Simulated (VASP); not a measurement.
# CaGaSiH (P3m1) in VASP: further runs

The runs below take CaGaSiH through single point, with PBEsol.

All numbers are computed with VASP 6.6.1; they aren't measurements. Logs are shortened: lines on timing, memory, paths and dates and some standing lists are left out, and cuts for length are marked.

### Step 1. The cell of the first run

Symmetry: P3m1, No. 156, trigonal system. Conventional cell: a = 4.040 Å, b = 4.040 Å, c = 5.250 Å, α = 90.00°, β = 90.00°, γ = 120.00°. Within 3.4 Å of Ca (site symmetry 3m) lie 3 H at 2.44 Å and 3 Si at 3.28 Å and 3 Ga at 3.39 Å. Ga (site symmetry 3m) has 1 H at 2.07 Å and 3 Si at 2.34 Å within 2.7 Å. Si (site symmetry 3m) has 3 Ga at 2.34 Å and 3 H at 3.22 Å and 3 Ca at 3.28 Å within 3.3 Å. Within 2.7 Å of H (site symmetry 3m) lie 1 Ga at 2.07 Å and 3 Ca at 2.44 Å.

### Step 2. Single point, PBEsol (Ba replaced by Ca, lengths x 0.951, strained)

INCAR reads:

```
SYSTEM = CaGaSiH
  PREC = Accurate
  ENCUT = 500
  EDIFF = 1E-6
  ISMEAR = 0
  SIGMA = 0.1
  LREAL = .False.
  LASPH = .True.
  NELM = 120
  ALGO = Normal
  ISIF = 2
  LWAVE = .False.
  LCHARG = .True.
  GGA = PS
  LELF = .True.
  LVHAR = .True.
  NBANDS = 22
  GGA_COMPAT = .False.
```

KPOINTS reads:

```
Automatic mesh
0
Gamma
  6 6 4
  0 0 0
```

POSCAR reads:

```
CaGaSiH
1.0
    4.0395681242      0.0000000000      0.0000000000
   -2.0197840621      3.4983686159      0.0000000000
    0.0000000000      0.0000000000      5.2501441723
Ca Ga Si H
1 1 1 1
Direct
    0.0000000000      0.0000000000      0.0257650788
    0.6666666667      0.3333333333      0.4940988759
    0.3333333333      0.6666666667      0.4659042612
    0.6666666667      0.3333333333      0.8879317841
```

Potentials or basis: VASP PAW PBE potentials, release 64 (Ca_sv, Ga_d, Si, H).

Command:

```sh
> cat potpaw_PBE.64/Ca_sv/POTCAR potpaw_PBE.64/Ga_d/POTCAR potpaw_PBE.64/Si/POTCAR potpaw_PBE.64/H/POTCAR > POTCAR
> mpirun -np 1 vasp_std > vasp.out
```

OUTCAR:

```text
SYSTEM = CaGaSiH
   PREC = Accurate
   ENCUT = 500
   EDIFF = 1E-6
   ISMEAR = 0
   LREAL = .False.
   LASPH = .True.
   NELM = 120
   ISIF = 2
   GGA = PS

 ion  position               nearest neighbor table
   1  0.000  0.000  0.026-
   2  0.667  0.333  0.494-   3 2.34   3 2.34   3 2.34
   3  0.333  0.667  0.466-   2 2.34   2 2.34   2 2.34
   4  0.667  0.333  0.888-

  LATTYP: Found a hexagonal cell.
 ALAT       =     4.0395681242
 C/A-ratio  =     1.2996795724

  Lattice vectors:

 A1 = (   4.0395681242,   0.0000000000,   0.0000000000)
 A2 = (  -2.0197840621,   3.4983686159,   0.0000000000)
 A3 = (   0.0000000000,   0.0000000000,   5.2501441723)

Analysis of symmetry for initial positions (statically):
=====================================================================
 Subroutine PRICEL returns:
 Original cell was already a primitive cell.

 Routine SETGRP: Setting up the symmetry group for a
 hexagonal supercell.

 Subroutine GETGRP returns: Found  6 space group operations
 (whereof  6 operations were pure point group operations)
 out of a pool of 24 trial point group operations.

The static configuration has the point symmetry C_3v.

Analysis of symmetry for dynamics (positions and initial velocities):
=====================================================================
 Subroutine PRICEL returns:
 Original cell was already a primitive cell.

 Routine SETGRP: Setting up the symmetry group for a
 hexagonal supercell.

 Subroutine GETGRP returns: Found  6 space group operations
 (whereof  6 operations were pure point group operations)
 out of a pool of 24 trial point group operations.

The dynamic configuration has the point symmetry C_3v.

 Subroutine INISYM returns: Found  6 space group operations
 (whereof  6 operations are pure point group operations),
 and found     1 'primitive' translations

----------------------------------------------------------------------------------------

                                     Primitive cell

  volume of cell :      74.1945

  direct lattice vectors                    reciprocal lattice vectors
     4.039568124  0.000000000  0.000000000     0.247551216  0.142923761  0.000000000
    -2.019784062  3.498368616  0.000000000     0.000000000  0.285847522  0.000000000
     0.000000000  0.000000000  5.250144172     0.000000000  0.000000000  0.190470960

  length of vectors
     4.039568124  4.039568124  5.250144172     0.285847522  0.285847522  0.190470960

  position of ions in fractional coordinates (direct lattice)
     0.000000000  0.000000000  0.025765079
     0.666666667  0.333333333  0.494098876
     0.333333333  0.666666667  0.465904261
     0.666666667  0.333333333  0.887931784

  ion indices of the primitive-cell ions
   primitive index   ion index
                 1           1
                 2           2
                 3           3
                 4           4

----------------------------------------------------------------------------------------

 KPOINTS: Automatic mesh

Automatic generation of k-mesh.
 Grid dimensions read from file:
 generate k-points for:    6    6    4

 Generating k-lattice:

  Cartesian coordinates                     Fractional coordinates (reciprocal lattice)
     0.041258536  0.023820627  0.000000000     0.166666667  0.000000000  0.000000000
     0.000000000  0.047641254  0.000000000     0.000000000  0.166666667  0.000000000
     0.000000000  0.000000000  0.047617740     0.000000000  0.000000000  0.250000000

  Length of vectors
     0.047641254  0.047641254  0.047617740

  Shift w.r.t. Gamma in fractional coordinates (k-lattice)
     0.000000000  0.000000000  0.000000000

 Subroutine IBZKPT returns following result:
 ===========================================

 Found     24 irreducible k-points:

 Following reciprocal coordinates:
            Coordinates               Weight
  0.000000  0.000000  0.000000      1.000000
  0.166667  0.000000  0.000000      6.000000
  0.333333  0.000000  0.000000      6.000000
  0.500000  0.000000  0.000000      3.000000
  0.166667  0.166667  0.000000      6.000000
  0.333333  0.166667  0.000000     12.000000
[... 16 lines left out ...]
  0.333333  0.166667  0.500000     12.000000
  0.333333  0.333333  0.500000      2.000000
   k-points           NKPTS =     24   k-points in BZ     NKDIM =     24   number of bands    NBANDS=     22
   number of dos      NEDOS =    301   number of ions     NIONS =      4
   total plane-waves  NPLWV =  36000
   dimension x,y,z NGX =    30 NGY =   30 NGZ =   40
   dimension x,y,z NGXF=    60 NGYF=   60 NGZF=   80
   ions per type =               1   1   1   1
   NGX,Y,Z   is equivalent  to a cutoff of  12.35, 12.35, 12.67 a.u.
   NGXF,Y,Z  is equivalent  to a cutoff of  24.69, 24.69, 25.33 a.u.
 SYSTEM =  CaGaSiH
   PREC   = accura    normal or accurate (medium, high low for compatibility)
   ISTART =      0    job   : 0-new  1-cont  2-samecut
   ICHARG =      2    charge: 1-file 2-atom 10-const
   ISPIN  =      1    spin polarized calculation?
   LNONCOLLINEAR =      F non collinear calculations
   LSORBIT =      F    spin-orbit coupling
   LASPH  =      T    aspherical Exc in radial PAW
   ENCUT  =  500.0 eV  36.75 Ry    6.06 a.u.   7.37  7.37  9.57*2*pi/ulx,y,z
   NELM   =    120;   NELMIN=  2; NELMDL= -5     # of ELM steps
   EDIFF  = 0.1E-05   stopping-criterion for ELM
   LREAL  =      F    real-space projection
   EDIFFG = 0.1E-04   stopping-criterion for IOM
   NSW    =      0    number of steps for IOM
   IBRION =     -1    ionic relax: 0-MD 1-quasi-New 2-CG
   NFREE  =      0    steps in history (QN), initial steepest desc. (CG)
   ISIF   =      2    stress and relaxation
   ISYM   =      2    0-nonsym 1-usesym 2-fastsym
   POTIM  = 0.5000    time-step for ionic-motion
   TEBEG  =    0.0;   TEEND  =   0.0 temperature during run
   PSTRESS=    0.0 pullay stress
   NELECT =      28.0000    total number of electrons
   NUPDOWN=      -1.0000    fix difference up-down
   EMIN   =  10.00;   EMAX   =-10.00  energy-range for DOS
   EFERMI =   0.00;   METHOD = LEGACY
   ISMEAR =     0;   SIGMA  =   0.10  broadening in eV -4-tet -1-fermi 0-gaus
   EFERMI_NEDOS =   21; number of points for ismear=-14 and -15
   IALGO  =     38    algorithm
   IMIX   =      4    mixing-type and parameters
     AMIX     =   0.40;   BMIX     =  1.00
     AMIX_MAG =   1.60;   BMIX_MAG =  1.00
  volume/ion in A,a.u.               =      18.55       125.17
  Fermi-wavevector in a.u.,A,eV,Ry     =   1.183051  2.235643 19.042857  1.399611
  Thomas-Fermi vector in A             =   2.319293
   LORBIT       =      0    0 simple, 1 ext, 2 COOP (PROOUT), +10 PAW based schemes
   GGA     = PS    functional components
   LHFCALC =     F    Hartree Fock is set to
   AEXX    =    0.0000 exact exchange contribution
   IVDW    =     0    specifies the selected vdW correction
   LEPSILON=     F    determine dielectric tensor
   LRPA    =     F    only Hartree local field effects (RPA)
 non-spin polarized calculation
 Gauss-broadening in eV      SIGMA  =   0.10
  energy-cutoff  :      500.00
  volume of cell :       74.19
 maximum number of plane-waves:      1904
 NGX is ok and might be reduce to    30
   NGX = 15   NGY = 15   NGZ = 19

 number of electron      28.0000002 magnetization

 Free energy of the ion-electron system (eV)
  ---------------------------------------------------
  ext. energy  EPLUGINS =         0.00000000
  ---------------------------------------------------
  free energy    TOTEN  =       -15.68734617 eV

  energy without entropy =      -15.68666186  energy(sigma->0) =      -15.68700402

 E-fermi :   4.3343     XC(G=0):  -9.5812

 val. band max:        4.2755013134   @ k =   0.0000   0.0000   0.5000
 cond. band min:       4.4434396495   @ k =   0.5000   0.0000   0.0000
 fundamental gap:      0.1679383361
 Fermi energy:         4.3342780170

 k-point     1 :       0.0000    0.0000    0.0000
  band No.  band energies     occupation
      1     -37.0341      2.00000
      2     -18.1780      2.00000
      3     -18.0483      2.00000
      4     -18.0483      2.00000
      5     -10.8573      2.00000
      6     -10.8041      2.00000
[... 14 lines left out ...]
     21       8.1557      0.00000
     22       8.1557      0.00000

 k-point     2 :       0.1667    0.0000    0.0000
  band No.  band energies     occupation
      1     -37.0325      2.00000
      2     -18.1744      2.00000
      3     -18.0713      2.00000
      4     -18.0534      2.00000
      5     -10.8501      2.00000
      6     -10.8055      2.00000
[... 14 lines left out ...]
     21       8.6700      0.00000
     22       8.9752      0.00000

 k-point     3 :       0.3333    0.0000    0.0000
  band No.  band energies     occupation
      1     -37.0292      2.00000
      2     -18.1672      2.00000
      3     -18.1169      2.00000
      4     -18.0636      2.00000
      5     -10.8433      2.00000
      6     -10.8020      2.00000
[... 14 lines left out ...]
     21       9.3253      0.00000
     22      10.3740      0.00000

 k-point     4 :       0.5000    0.0000    0.0000
  band No.  band energies     occupation
      1     -37.0276      2.00000
      2     -18.1637      2.00000
      3     -18.1393      2.00000
      4     -18.0687      2.00000
      5     -10.8439      2.00000
      6     -10.7969      2.00000
[... 14 lines left out ...]
     21       9.7074      0.00000
     22      10.4467      0.00000

 k-point     5 :       0.1667    0.1667    0.0000
  band No.  band energies     occupation
      1     -37.0300      2.00000
      2     -18.1690      2.00000
      3     -18.1012      2.00000
      4     -18.0654      2.00000
      5     -10.8403      2.00000
      6     -10.8071      2.00000
[... 14 lines left out ...]
     21       8.6569      0.00000
     22       9.8091      0.00000

 k-point     6 :       0.3333    0.1667    0.0000
  band No.  band energies     occupation
      1     -37.0276      2.00000
      2     -18.1636      2.00000
      3     -18.1277      2.00000
      4     -18.0805      2.00000
      5     -10.8333      2.00000
      6     -10.8026      2.00000
[... 14 lines left out ...]
     21       9.4080      0.00000
     22      10.1730      0.00000

 k-point     7 :       0.3333    0.3333    0.0000
  band No.  band energies     occupation
      1     -37.0268      2.00000
      2     -18.1618      2.00000
      3     -18.1153      2.00000
      4     -18.1068      2.00000
      5     -10.8152      2.00000
      6     -10.8107      2.00000
[... 324 lines left out ...]
      6     -10.8008      2.00000
[... 14 lines left out ...]
     21       9.4678      0.00000
     22      10.4382      0.00000

 k-point    21 :       0.5000    0.0000    0.5000
  band No.  band energies     occupation
      1     -37.0275      2.00000
      2     -18.1674      2.00000
      3     -18.1381      2.00000
      4     -18.0685      2.00000
      5     -10.8425      2.00000
      6     -10.7953      2.00000
[... 14 lines left out ...]
     21       9.4236      0.00000
     22       9.4314      0.00000

 k-point    22 :       0.1667    0.1667    0.5000
  band No.  band energies     occupation
      1     -37.0300      2.00000
      2     -18.1738      2.00000
      3     -18.1003      2.00000
      4     -18.0652      2.00000
      5     -10.8383      2.00000
      6     -10.8065      2.00000
[... 14 lines left out ...]
     21       8.9931      0.00000
     22       9.4751      0.00000

 k-point    23 :       0.3333    0.1667    0.5000
  band No.  band energies     occupation
      1     -37.0275      2.00000
      2     -18.1674      2.00000
      3     -18.1266      2.00000
      4     -18.0802      2.00000
      5     -10.8318      2.00000
      6     -10.8011      2.00000
[... 14 lines left out ...]
     21       8.8984      0.00000
     22       9.7942      0.00000

 k-point    24 :       0.3333    0.3333    0.5000
  band No.  band energies     occupation
      1     -37.0267      2.00000
      2     -18.1653      2.00000
      3     -18.1143      2.00000
      4     -18.1063      2.00000
      5     -10.8150      2.00000
      6     -10.8078      2.00000
[... 14 lines left out ...]
     21       9.2443      0.00000
     22      10.5599      0.00000

------------------------ aborting loop because EDIFF is reached ----------------------------------------

  FORCE on cell =-STRESS in cart. coord.  units (eV):
  Direction    XX          YY          ZZ          XY          YZ          ZX
  --------------------------------------------------------------------------------------
  -------------------------------------------------------------------------------------
  Total        0.0943296      0.0943296     -2.9196929     -0.0000000      0.0000000      0.0000000
  in kB        2.0369807      2.0369807    -63.0486840     -0.0000000      0.0000000      0.0000000
  external PRESSURE =     -19.6582409 kB  Pullay stress =       0.0000000 kB

 VOLUME and BASIS-vectors are now :
 -----------------------------------------------------------------------------
  energy-cutoff  :      500.00
  volume of cell :       74.19
      direct lattice vectors                 reciprocal lattice vectors
     4.039568124  0.000000000  0.000000000     0.247551216  0.142923761  0.000000000
    -2.019784062  3.498368616  0.000000000     0.000000000  0.285847522  0.000000000
     0.000000000  0.000000000  5.250144172     0.000000000  0.000000000  0.190470960

 POSITION                                       TOTAL-FORCE (eV/Angst)
 -----------------------------------------------------------------------------------
      0.00000      0.00000      0.13527         0.000000     -0.000000     -0.561290
      2.01978      1.16612      2.59409        -0.000000      0.000000      0.827777
     -0.00000      2.33225      2.44606        -0.000000     -0.000000     -0.506810
      2.01978      1.16612      4.66177         0.000000     -0.000000      0.240324
 -----------------------------------------------------------------------------------
    total drift:                               -0.000001      0.000000      0.000029

  FREE ENERGIE OF THE ION-ELECTRON SYSTEM (eV)
  ---------------------------------------------------
  free  energy   TOTEN  =       -15.6873461741 eV

  energy  without entropy=      -15.6866618600  energy(sigma->0) =      -15.68700402
```

It took 48 s on 1 thread of Intel Xeon 8481C, shared host; peak memory 0.21 GiB.

What came out:

| Quantity | Value |
| --- | --- |
| Free energy | -15.6873 eV |
| Pressure | -2.0 GPa |
| Largest force | 0.828 eV/Å |
| Band gap on the k mesh | 0.17 eV (least direct gap 1.05 eV) |

Forces on the atoms (eV/Å):
```
Ca   0.000  0.000 -0.561
Ga   0.000  0.000  0.828
Si   0.000  0.000 -0.507
H    0.000  0.000  0.240
```

Levels at points of the mesh, in eV from the valence-band top:
| k point | band 11 | band 12 | band 13 | band 14 | band 15 | band 16 | band 17 | band 18 |
| --- | --- | --- | --- | --- | --- | --- | --- | --- |
| (0.00, 0.00, 0.00) | -4.17 | -2.61 | -0.67 | -0.67 | 1.14 | 2.88 | 2.88 | 3.19 |
| (0.50, 0.00, 0.00) | -7.04 | -3.21 | -2.15 | -0.99 | 0.17 | 1.07 | 1.79 | 2.84 |
| (0.00, 0.00, 0.50) | -5.96 | -0.45 | -0.45 | 0.00 | 1.51 | 2.00 | 2.00 | 2.53 |
| (0.50, 0.00, 0.50) | -6.71 | -4.27 | -2.27 | -1.75 | 0.96 | 2.02 | 2.89 | 4.06 |

Caveat: the cell differs from its parent crystal (Ba replaced by Ca, lengths x 0.951, strained); the stress differs along the axes, from -6 to 0 GPa; the PAW data sets were made with another functional, which shifts forces and pressure a little.

### Step 3. Single point, PBEsol (Ba replaced by Ca, lengths x 0.951, strained)

INCAR reads:

```
ALGO = Normal ; EDIFF = 1E-6
ENCUT = 500 ; GGA = PS
GGA_COMPAT = False ; ISIF = 2
ISMEAR = 0 ; LASPH = True
LCHARG = True ; LELF = True
LREAL = False ; LVHAR = True
LWAVE = False ; NBANDS = 22
NELM = 120 ; PREC = Accurate
SIGMA = 0.01
```

KPOINTS reads:

```
k-points
0
Gamma
  12 12 8
```

POSCAR is that of step 2.

Potentials or basis: VASP PAW PBE potentials, release 64 (Ca_sv, Ga_d, Si, H).

Command:

```sh
> cat potpaw_PBE.64/Ca_sv/POTCAR potpaw_PBE.64/Ga_d/POTCAR potpaw_PBE.64/Si/POTCAR potpaw_PBE.64/H/POTCAR > POTCAR
> mpirun -np 1 vasp_std > vasp.out
```

Run time: 3.8 min. Hardware: 1 thread of Intel Xeon 8481C, shared host; peak memory 0.36 GiB.

Results (log left out):

- Free energy: -15.7065 eV
- Pressure: -1.9 GPa
- Largest force: 0.835 eV/Å
- Band gap on the k mesh: 0.17 eV (least direct gap 1.05 eV)

Forces in eV/Å, atoms in the order of the input:
```
Ca   0.000  0.000 -0.573
Ga   0.000  0.000  0.835
Si   0.000  0.000 -0.507
H    0.000  0.000  0.245
```

Stress tensor (GPa, compression positive):
```
 0.17  0.00  0.00
 0.00  0.17  0.00
 0.00  0.00 -6.12
```

Levels at points of the mesh, in eV from the valence-band top:
| k point | band 12 | band 13 | band 14 | band 15 | band 16 | band 17 |
| --- | --- | --- | --- | --- | --- | --- |
| (0.00, 0.00, 0.00) | -2.61 | -0.68 | -0.68 | 1.14 | 2.88 | 2.88 |
| (0.50, 0.00, 0.00) | -3.21 | -2.16 | -0.99 | 0.17 | 1.07 | 1.79 |
| (0.00, 0.00, 0.50) | -0.45 | -0.45 | 0.00 | 1.51 | 2.00 | 2.00 |
| (0.50, 0.00, 0.50) | -4.27 | -2.27 | -1.75 | 0.95 | 2.02 | 2.90 |

Caveat: the cell differs from its parent crystal (Ba replaced by Ca, lengths x 0.951, strained); the stress differs along the axes, from -6 to 0 GPa; the PAW data sets were made with another functional, which shifts forces and pressure a little.
